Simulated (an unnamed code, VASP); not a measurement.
# Li16Cd8HCl32 (H transfer from Cl to Cl): VASP beside the unnamed code, part 3 of 3

Aim: how closely do two programs agree when they are given the same cell, functional and k mesh? The unnamed-code run is a path of several images between two structures; VASP solves one of them, and the two are compared there.

VASP 6.6.1 and the unnamed code.

So far. Step 6 (VASP: single point, PBEsol, pair 2): The run ends at a pressure of -0.44 GPa, with forces up to 0.059 eV/Å.

## Step 9: VASP: single point, PBEsol, pair 3

Level of this step: PBEsol; plane waves and PAW (Li_sv, Cd, Cl, H) (VASP).

The same cell, functional and mesh now go to VASP, with its own data sets.

Input file INCAR:

```
SYSTEM = Li16Cd8HCl32
PREC = Accurate
ENCUT = 650
EDIFF = 1E-06
NELM = 120
ISMEAR = 0
SIGMA = 0.01
LREAL = Auto
ALGO = Normal
GGA = PS
NELECT = 368
NBANDS = 224
LORBIT = 11
LWAVE = .FALSE.
LCHARG = .FALSE.
ISIF = 2
LASPH = .TRUE.
GGA_COMPAT = .FALSE.
EFERMI = MIDGAP
NCORE = 2
```

Input file POSCAR:

```
Li16Cd8HCl32
1.0
    0.0000000000      7.6206928326     10.4688319268
    7.3802298455      0.0000000000     10.4688319268
    7.3802298455      7.6206928326      0.0000000000
Li Cd Cl H
16 8 32 1
Direct
    0.1997929293      0.4438761111      0.0496507948
    0.4273438293      0.6979579314      0.3023745995
    0.6930085606      0.9506458720      0.5564376787
    0.9463343474      0.1812234434      0.8191085455
    0.1252508250      0.6240616155      0.6270698795
    0.3684876003      0.8795802922      0.8809293765
    0.6226205614      0.1271881140      0.1239960685
    0.9129060075      0.3500889563      0.3384458328
    0.1286024367      0.1194942009      0.1208086132
    0.3760755604      0.3732421338      0.3762591847
    0.6009990882      0.6620751586      0.6504385711
    0.8734884708      0.8763421815      0.8731048235
    0.0552382856      0.8055683510      0.1947517142
    0.3059822262      0.0558321603      0.4442538909
    0.5547877163      0.3056449531      0.6947149482
    0.8058389408      0.5559847182      0.9445152977
    0.9986052652      0.9979165053      0.4996410338
    0.2502742497      0.2504036709      0.7499052835
    0.4958490118      0.5006632135      0.0024227442
    0.7578837654      0.7548474649      0.2454240923
    0.0032995356      0.5075161922      0.4927718956
    0.2470940527      0.7495914489      0.7538802901
    0.4997438520      0.0012321917      0.9990870396
    0.7502514881      0.2464279956      0.2507417507
    0.1354568044      0.1196797781      0.8806742969
    0.3856738022      0.3671507780      0.1335238727
    0.6476740021      0.6046425974      0.3954734091
    0.8860489673      0.8667653035      0.6331625079
    0.2455426434      0.7487562500      0.5070267261
    0.4948490735      0.9992813232      0.7547567313
    0.7429859118      0.2520488804      0.0035567091
    0.9965251719      0.5004373460      0.2526767326
    0.1159324458      0.6370555719      0.8638792543
    0.3686354572      0.8867102291      0.1136670159
    0.6165458266      0.1364218450      0.3632501269
    0.8528638901      0.3995798487      0.6006553952
    0.2485898331      0.2455720788      0.0010089950
    0.5009912207      0.4932850341      0.2515885153
    0.7492741157      0.7475782656      0.4999045625
    0.9982617395      0.9967633164      0.7482785413
    0.0009613519      0.0033554621      0.2488362770
    0.2427245722      0.2577325978      0.5007273847
    0.5003885734      0.5083759262      0.7491737970
    0.7489658741      0.7518149303      0.0069870680
    0.1354653434      0.6162195681      0.3841143178
    0.3725324702      0.8713408761      0.6406907589
    0.6308509289      0.1134436642      0.8868856147
    0.8842609234      0.3595926499      0.1290116451
    0.0008643400      0.4995870033      0.7425552053
    0.2528466859      0.7514722366      0.9969513586
    0.5074818873      0.9932811431      0.2485110554
    0.7575325616      0.2510557960      0.4920279716
    0.1218426487      0.1219581896      0.3655243245
    0.3625513425      0.3814681483      0.6188611306
    0.6090072353      0.6347994369      0.8784581762
    0.8660875616      0.8871010585      0.1132333694
    0.7438167853      0.4989361876      0.5014139579
```

Input file KPOINTS:

```
Automatic mesh
0
Gamma
1 1 1
0 0 0
```

Potentials, in the order of the species: Li_sv, Cd, Cl and H (PBE family, release 64).

Command:

```
$ mpirun -np 8 vasp_gam
```

The program printed:

```text
[... set-up lines as in an earlier step ...]
 entering main loop
       N       E                     dE             d eps       ncg     rms          rms(c)
DAV:   1     0.470074814514E+04    0.47007E+04   -0.20912E+05   464   0.195E+03
DAV:   2     0.483533308323E+03   -0.42172E+04   -0.40068E+04   576   0.465E+02
DAV:   3    -0.154301801641E+03   -0.63784E+03   -0.63034E+03   552   0.171E+02
DAV:   4    -0.195579981308E+03   -0.41278E+02   -0.41115E+02   616   0.425E+01
DAV:   5    -0.201901641994E+03   -0.63217E+01   -0.63138E+01   824   0.111E+01BRMIX: very serious problems
 the old and the new charge density differ
 old charge density:   369.00000 new  368.00000
    0.246E+01
DAV:   6    -0.194276248464E+03    0.76254E+01   -0.17304E+01   592   0.197E+01    0.210E+01
DAV:   7    -0.193512475268E+03    0.76377E+00   -0.89021E+00   544   0.700E+00    0.116E+01
DAV:   8    -0.193557981660E+03   -0.45506E-01   -0.24734E+00   544   0.520E+00    0.309E+00
DAV:   9    -0.193499296345E+03    0.58685E-01   -0.41008E-01   576   0.252E+00    0.104E+00
[...]
DAV:  15    -0.193503956108E+03   -0.64025E-05   -0.29084E-05   560   0.131E-02    0.205E-02
DAV:  16    -0.193503954835E+03    0.12725E-05   -0.15911E-05   480   0.116E-02    0.126E-02
DAV:  17    -0.193503955328E+03   -0.49285E-06   -0.65899E-06   512   0.642E-03
   1 F= -.19350396E+03 E0= -.19350396E+03  d E =0.000000E+00
```

From OUTCAR (step 9):

```text
  Total       -1.8547928     -4.7903978     -2.9718240     -0.0029937     -0.0312444     -0.0002489
  in kB       -2.5235587     -6.5176284     -4.0433478     -0.0040731     -0.0425099     -0.0003387
  external PRESSURE =      -4.3615116 kB  Pullay stress =       0.0000000 kB

 POSITION                                       TOTAL-FORCE (eV/Angst)
 -----------------------------------------------------------------------------------
      3.64234      1.90093      6.73846         0.001209     -0.001464     -0.001540
      7.38268      5.56096     11.78059         0.000996      0.007503      0.003694
     11.12262      9.52165     17.20714        -0.000513      0.000428     -0.001487
      7.38268     13.45390     11.80421        -0.000439     -0.014072      0.010051
      9.23364      5.73321      7.84443        -0.000163     -0.000148     -0.001757
     12.99297      9.52142     13.06581        -0.000066     -0.000583     -0.001027
      1.85380      5.68974      7.84962        -0.003115      0.000487     -0.000630
      5.08155      9.53617     13.22208         0.002927     -0.000741     -0.000534
      1.77349      1.90069      2.59728        -0.000377      0.000042     -0.000680
      5.53149      5.73331      7.84448         0.002759     -0.000968     -0.001036
      9.68665      9.53682     13.22291        -0.006776     -0.000564      0.001388
     12.91132     13.31025     18.31868         0.000440      0.000678      0.001258
      7.38259      1.90510      9.01164        -0.000579     -0.000523      0.000924
      3.69075      5.71732      3.78777        -0.000071      0.000834      0.001847
[...]
-----------------------------------------------------------------------------------
    total drift:                               -0.000156      0.001103      0.042679

  FREE ENERGIE OF THE ION-ELECTRON SYSTEM (eV)
  ---------------------------------------------------
  free  energy   TOTEN  =      -193.5039553280 eV

  energy  without entropy=     -193.5039553280  energy(sigma->0) =     -193.50395533

[... 2 parts as in an earlier step ...]

[... 1 further part left out ...]
[key lines of the parts left out:]
E-fermi :   1.8339
```

The run ends at a pressure of -0.44 GPa, with forces up to 0.046 eV/Å.

## Step 10: Differences

The largest component of a force difference here is 45 meV/Å. The cell carries a charge of +1 e against a uniform background, so its pressure also hangs on how the neutralising background is counted, and in a defect's cell a gap may be the spacing between its levels.

## Step 11: Summary of results

```
r.m.s. force difference (single point, PBEsol, pair 1) : 17 meV/Å
r.m.s. force difference (single point, PBEsol, pair 2) : 16 meV/Å
r.m.s. force difference (single point, PBEsol, pair 3) : 16 meV/Å
```

What this shows: The r.m.s. force difference is 17 meV/Å (single point, PBEsol, pair 1), beyond the 12 meV/Å picked in this series as the mark of a large difference. The data sets hold unlike numbers of valence electrons (432 in the unnamed code and 368 in VASP), so part of the differences may come from the potentials. What causes the difference of the single point, PBEsol, pair 1 pair stays open here. What causes the difference of the single point, PBEsol, pair 2 pair stays open here. What causes the difference of the single point, PBEsol, pair 3 pair stays open here. 7 further pairs of this series are not shown here. Such differences can come from data sets, numerical settings and the points named under the comparisons, not from the functional's error against experiment.

[Lines on the potential files, build, host, timing and source positions are cut from VASP's logs without a mark.]

[Logs are printed without paths, hosts, clocks, repeated set-up lines and the standing remarks that a program may print on its own settings, such as how far it seeks lower states.]

[Hosts, paths, dates, database ids (printed as entryN), source tags and the programs' standing remarks are cut or masked in the printed files.]

[VASP runs that did not converge can be left out without a line of their own.]
